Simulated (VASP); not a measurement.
# Ta2O5 (Pmm2) in VASP: a series of runs

Ta2O5 is run at these levels: PBEsol; tasks: single point.

All numbers are computed with VASP 6.6.1; they aren't measurements. Logs are shortened: lines on timing, memory, paths and dates and some standing lists are left out, and cuts for length are marked.

## Step 1: The cell of the first run

The structure is orthorhombic, space group Pmm2 (No. 25). Conventional cell: a = 3.670 Å, b = 6.433 Å, c = 3.859 Å, α = 90.00°, β = 90.00°, γ = 90.00°. Ta (site symmetry mm2) has 6 O at 1.86 to 2.17 Å within 2.5 Å. Ta (site symmetry mm2) has 6 O at 1.84 to 2.06 Å within 2.4 Å. Within 2.5 Å of O (site symmetry mm2) lie 2 Ta at 1.86 to 2.00 Å. Within 3.0 Å of O (site symmetry m) lie 3 Ta at 2.06 to 2.17 Å and 9 O at 2.31 to 2.91 Å. O (site symmetry mm2) has 2 Ta at 1.92 to 1.94 Å within 2.5 Å. O (site symmetry mm2) has 2 Ta at 1.84 Å within 2.4 Å.

## Step 2: Single point, PBEsol (atoms displaced along a vibrational mode)

INCAR

```
SYSTEM = Ta2O5
  PREC = Accurate
  ENCUT = 520
  EDIFF = 1E-6
  ISMEAR = 0
  SIGMA = 0.03
  LREAL = .FALSE.
  LASPH = .TRUE.
  NELM = 60
  ALGO = Normal
  ISIF = 2
  LWAVE = .FALSE.
  LCHARG = .FALSE.
  GGA = PS
  NBANDS = 35
```

KPOINTS

```
Automatic mesh
0
G
  10 10 6
  0 0 0
```

POSCAR

```
Ta2O5
1.0
    3.6699850903      0.0000000000      0.0000000000
    0.0000000000      3.8590866944      0.0000000000
    0.0000000000      0.0000000000      6.4334823743
Ta O
2 5
Direct
    0.5000000000      0.0017152995      0.5000000000
    0.0000000000      0.0015223602      0.0000000000
    0.5000000000      0.4844522798      0.5000000000
    0.0000000000     -0.0126635217      0.6792500376
    0.0000000000      0.4989445844      0.0000000000
    0.5000000000      0.0053124120      0.0000000000
    0.0000000000     -0.0126635217      0.3207499624
```

Potentials or basis: VASP PAW PBE potentials, release 64 (Ta_pv, O).

Command:

```console
$ cat potpaw_PBE.64/Ta_pv/POTCAR potpaw_PBE.64/O/POTCAR > POTCAR
$ mpirun -np 1 vasp_std > vasp.out
```

OUTCAR:

```text
SYSTEM = Ta2O5
   PREC = Accurate
   ENCUT = 520
   EDIFF = 1E-6
   ISMEAR = 0
   LREAL = .FALSE.
   LASPH = .TRUE.
   NELM = 60
   ISIF = 2
   GGA = PS

 ion  position               nearest neighbor table
   1  0.500  0.002  0.500-   3 1.86   3 2.00   7 2.17   4 2.17   4 2.17   7 2.17
   2  0.000  0.002  0.000-   6 1.84   6 1.84   5 1.92   5 1.94   4 2.06   7 2.06
   3  0.500  0.484  0.500-   1 1.86   1 2.00
   4  0.000  0.987  0.679-   2 2.06   1 2.17   1 2.17
   5  0.000  0.499  0.000-   2 1.92   2 1.94
   6  0.500  0.005  0.000-   2 1.84   2 1.84
   7  0.000  0.987  0.321-   2 2.06   1 2.17   1 2.17

  LATTYP: Found a simple orthorhombic cell.
 ALAT       =     3.6699850903
 B/A-ratio  =     1.0515265320
 C/A-ratio  =     1.7529995943

  Lattice vectors:

 A1 = (   3.6699850903,   0.0000000000,   0.0000000000)
 A2 = (   0.0000000000,   3.8590866944,   0.0000000000)
 A3 = (   0.0000000000,   0.0000000000,   6.4334823743)

Analysis of symmetry for initial positions (statically):
=====================================================================
 Subroutine PRICEL returns:
 Original cell was already a primitive cell.

 Routine SETGRP: Setting up the symmetry group for a
 simple orthorhombic supercell.

 Subroutine GETGRP returns: Found  4 space group operations
 (whereof  4 operations were pure point group operations)
 out of a pool of  8 trial point group operations.

The static configuration has the point symmetry C_2v.

Analysis of symmetry for dynamics (positions and initial velocities):
=====================================================================
 Subroutine PRICEL returns:
 Original cell was already a primitive cell.

 Routine SETGRP: Setting up the symmetry group for a
 simple orthorhombic supercell.

 Subroutine GETGRP returns: Found  4 space group operations
 (whereof  4 operations were pure point group operations)
 out of a pool of  8 trial point group operations.

The dynamic configuration has the point symmetry C_2v.

 Subroutine INISYM returns: Found  4 space group operations
 (whereof  4 operations are pure point group operations),
 and found     1 'primitive' translations

----------------------------------------------------------------------------------------

                                     Primitive cell

  volume of cell :      91.1161

  direct lattice vectors                    reciprocal lattice vectors
     3.669985090  0.000000000  0.000000000     0.272480671  0.000000000  0.000000000
     0.000000000  3.859086694  0.000000000     0.000000000  0.259128669  0.000000000
     0.000000000  0.000000000  6.433482374     0.000000000  0.000000000  0.155436814

  length of vectors
     3.669985090  3.859086694  6.433482374     0.272480671  0.259128669  0.155436814

  position of ions in fractional coordinates (direct lattice)
     0.500000000  0.001715299  0.500000000
     0.000000000  0.001522360  0.000000000
     0.500000000  0.484452280  0.500000000
     0.000000000  0.987336478  0.679250038
     0.000000000  0.498944584  0.000000000
     0.500000000  0.005312412  0.000000000
     0.000000000  0.987336478  0.320749962

  ion indices of the primitive-cell ions
   primitive index   ion index
                 1           1
                 2           2
                 3           3
                 4           4
                 5           5
                 6           6
                 7           7

----------------------------------------------------------------------------------------

 KPOINTS: Automatic mesh

Automatic generation of k-mesh.
 Grid dimensions read from file:
 generate k-points for:   10   10    6

 Generating k-lattice:

  Cartesian coordinates                     Fractional coordinates (reciprocal lattice)
     0.027248067  0.000000000  0.000000000     0.100000000  0.000000000  0.000000000
     0.000000000  0.025912867  0.000000000     0.000000000  0.100000000  0.000000000
     0.000000000  0.000000000  0.025906136     0.000000000  0.000000000  0.166666667

  Length of vectors
     0.027248067  0.025912867  0.025906136

  Shift w.r.t. Gamma in fractional coordinates (k-lattice)
     0.000000000  0.000000000  0.000000000

 Subroutine IBZKPT returns following result:
 ===========================================

 Found    144 irreducible k-points:

 Following reciprocal coordinates:
            Coordinates               Weight
  0.000000  0.000000  0.000000      1.000000
  0.100000  0.000000  0.000000      2.000000
  0.200000  0.000000  0.000000      2.000000
  0.300000  0.000000  0.000000      2.000000
  0.400000  0.000000  0.000000      2.000000
  0.500000  0.000000  0.000000      1.000000
[... 16 lines left out ...]
  0.400000  0.300000  0.000000      4.000000
  0.500000  0.300000  0.000000      2.000000
 [... further k-points ...]
   k-points           NKPTS =    144   k-points in BZ     NKDIM =    144   number of bands    NBANDS=     35
   number of dos      NEDOS =    301   number of ions     NIONS =      7
   total plane-waves  NPLWV =  40320
   dimension x,y,z NGX =    28 NGY =   30 NGZ =   48
   dimension x,y,z NGXF=    56 NGYF=   60 NGZF=   96
   ions per type =               2   5
   NGX,Y,Z   is equivalent  to a cutoff of  12.68, 12.92, 12.40 a.u.
   NGXF,Y,Z  is equivalent  to a cutoff of  25.37, 25.85, 24.81 a.u.
 SYSTEM =  Ta2O5
   PREC   = accura    normal or accurate (medium, high low for compatibility)
   ISTART =      0    job   : 0-new  1-cont  2-samecut
   ICHARG =      2    charge: 1-file 2-atom 10-const
   ISPIN  =      1    spin polarized calculation?
   LNONCOLLINEAR =      F non collinear calculations
   LSORBIT =      F    spin-orbit coupling
   LASPH  =      T    aspherical Exc in radial PAW
   ENCUT  =  520.0 eV  38.22 Ry    6.18 a.u.   6.82  7.18 11.96*2*pi/ulx,y,z
   NELM   =     60;   NELMIN=  2; NELMDL= -5     # of ELM steps
   EDIFF  = 0.1E-05   stopping-criterion for ELM
   LREAL  =      F    real-space projection
   EDIFFG = 0.1E-04   stopping-criterion for IOM
   NSW    =      0    number of steps for IOM
   IBRION =     -1    ionic relax: 0-MD 1-quasi-New 2-CG
   NFREE  =      0    steps in history (QN), initial steepest desc. (CG)
   ISIF   =      2    stress and relaxation
   ISYM   =      2    0-nonsym 1-usesym 2-fastsym
   POTIM  = 0.5000    time-step for ionic-motion
   TEBEG  =    0.0;   TEEND  =   0.0 temperature during run
   PSTRESS=    0.0 pullay stress
   NELECT =      52.0000    total number of electrons
   NUPDOWN=      -1.0000    fix difference up-down
   EMIN   =  10.00;   EMAX   =-10.00  energy-range for DOS
   EFERMI =   0.00;   METHOD = LEGACY
   ISMEAR =     0;   SIGMA  =   0.03  broadening in eV -4-tet -1-fermi 0-gaus
   EFERMI_NEDOS =   21; number of points for ismear=-14 and -15
   IALGO  =     38    algorithm
   IMIX   =      4    mixing-type and parameters
     AMIX     =   0.40;   BMIX     =  1.00
     AMIX_MAG =   1.60;   BMIX_MAG =  1.00
  volume/ion in A,a.u.               =      13.02        87.84
  Fermi-wavevector in a.u.,A,eV,Ry     =   1.357931  2.566117 25.088816  1.843976
  Thomas-Fermi vector in A             =   2.484807
   LORBIT       =      0    0 simple, 1 ext, 2 COOP (PROOUT), +10 PAW based schemes
   GGA     = PS    functional components
   LHFCALC =     F    Hartree Fock is set to
   AEXX    =    0.0000 exact exchange contribution
   IVDW    =     0    specifies the selected vdW correction
   LEPSILON=     F    determine dielectric tensor
   LRPA    =     F    only Hartree local field effects (RPA)
 non-spin polarized calculation
 Gauss-broadening in eV      SIGMA  =   0.03
  energy-cutoff  :      520.00
  volume of cell :       91.12
 maximum number of plane-waves:      2486
 NGX is ok and might be reduce to    28
   NGX = 13   NGY = 15   NGZ = 23

 number of electron      51.9999997 magnetization

 Free energy of the ion-electron system (eV)
  ---------------------------------------------------
  ext. energy  EPLUGINS =         0.00000000
  ---------------------------------------------------
  free energy    TOTEN  =       -68.86443322 eV

  energy without entropy =      -68.86443322  energy(sigma->0) =      -68.86443322

 E-fermi :   2.4810     XC(G=0): -10.6668

 val. band max:        2.3055553814   @ k =   0.5000   0.5000   0.5000
 cond. band min:       2.6712849064   @ k =   0.5000   0.0000   0.0000
 fundamental gap:      0.3657295250
 Fermi energy:         2.4809710641

 k-point     1 :       0.0000    0.0000    0.0000
  band No.  band energies     occupation
      1     -34.3493      2.00000
      2     -34.0889      2.00000
      3     -33.9445      2.00000
      4     -32.1795      2.00000
      5     -32.0376      2.00000
      6     -31.8051      2.00000
[... 27 lines left out ...]
     34       8.3779      0.00000
     35       8.7516      0.00000

 k-point     2 :       0.1000    0.0000    0.0000
  band No.  band energies     occupation
      1     -34.3475      2.00000
      2     -34.0885      2.00000
      3     -33.9555      2.00000
      4     -32.2048      2.00000
      5     -32.0367      2.00000
      6     -31.8040      2.00000
[... 27 lines left out ...]
     34       8.3871      0.00000
     35       8.4186      0.00000

 k-point     3 :       0.2000    0.0000    0.0000
  band No.  band energies     occupation
      1     -34.3427      2.00000
      2     -34.0872      2.00000
      3     -33.9841      2.00000
      4     -32.2700      2.00000
      5     -32.0343      2.00000
      6     -31.8012      2.00000
[... 27 lines left out ...]
     34       7.6606      0.00000
     35       8.5691      0.00000
[... 723 lines left out ...]
 k-point    23 :       0.4000    0.3000    0.0000
  band No.  band energies     occupation
      1     -34.3288      2.00000
      2     -34.1620      2.00000
      3     -34.0440      2.00000
      4     -32.4072      2.00000
      5     -32.0253      2.00000
      6     -31.8806      2.00000
[... 27 lines left out ...]
     34       9.5558      0.00000
     35      10.5247      0.00000

 k-point    24 :       0.5000    0.3000    0.0000
  band No.  band energies     occupation
      1     -34.3270      2.00000
      2     -34.1615      2.00000
      3     -34.0546      2.00000
      4     -32.4306      2.00000
      5     -32.0244      2.00000
      6     -31.8795      2.00000
[... 27 lines left out ...]
     34      10.0196      0.00000
     35      10.3546      0.00000

 [... further k-points ...]
[... 5 lines left out ...]
  --------------------------------------------------------------------------------------
  -------------------------------------------------------------------------------------
  Total        0.6749523      1.4745877      0.0902054      0.0000000      0.0000000      0.0000000
  in kB       11.8683061     25.9290281      1.5861647      0.0000000      0.0000000      0.0000000
  external PRESSURE =      13.1278330 kB  Pullay stress =       0.0000000 kB

 VOLUME and BASIS-vectors are now :
 -----------------------------------------------------------------------------
  energy-cutoff  :      520.00
  volume of cell :       91.12
      direct lattice vectors                 reciprocal lattice vectors
     3.669985090  0.000000000  0.000000000     0.272480671  0.000000000  0.000000000
     0.000000000  3.859086694  0.000000000     0.000000000  0.259128669  0.000000000
     0.000000000  0.000000000  6.433482374     0.000000000  0.000000000  0.155436814

 POSITION                                       TOTAL-FORCE (eV/Angst)
 -----------------------------------------------------------------------------------
      1.83499      0.00662      3.21674         0.000000     -0.308180      0.000000
      0.00000      0.00587      0.00000         0.000000     -0.109988      0.000000
      1.83499      1.86954      3.21674         0.000000      0.276184      0.000000
      0.00000      3.81022      4.36994         0.000000      0.074087      0.008624
      0.00000      1.92547      0.00000         0.000000      0.022624      0.000000
      1.83499      0.02050      0.00000         0.000000     -0.028815      0.000000
      0.00000      3.81022      2.06354         0.000000      0.074087     -0.008624
 -----------------------------------------------------------------------------------
    total drift:                                0.000000     -0.000876      0.000003

  FREE ENERGIE OF THE ION-ELECTRON SYSTEM (eV)
  ---------------------------------------------------
  free  energy   TOTEN  =       -68.8644332205 eV

  energy  without entropy=      -68.8644332205  energy(sigma->0) =      -68.86443322
```

Run time: 6.1 min. Hardware: 1 thread of Oxide Virtual Turin-like, shared host; peak memory 0.41 GiB.

What came out:

* Free energy: -68.8644 eV
* Pressure: 1.3 GPa
* Largest force: 0.308 eV/Å
* Band gap on the k mesh: 0.37 eV (least direct gap 0.48 eV)

Forces on the atoms (eV/Å):
```
Ta   0.000 -0.308  0.000
Ta   0.000 -0.110  0.000
O    0.000  0.276  0.000
O    0.000  0.074  0.009
O    0.000  0.023  0.000
O    0.000 -0.029  0.000
O    0.000  0.074 -0.009
```

Caveat: the cell differs from its parent crystal (atoms displaced along a vibrational mode); the PAW data sets were made with another functional, which shifts forces and pressure a little; spin-orbit coupling is left out, which moves the levels of the heavy elements. A k mesh can miss the band edges.

(Continued in part 2 of 2.)
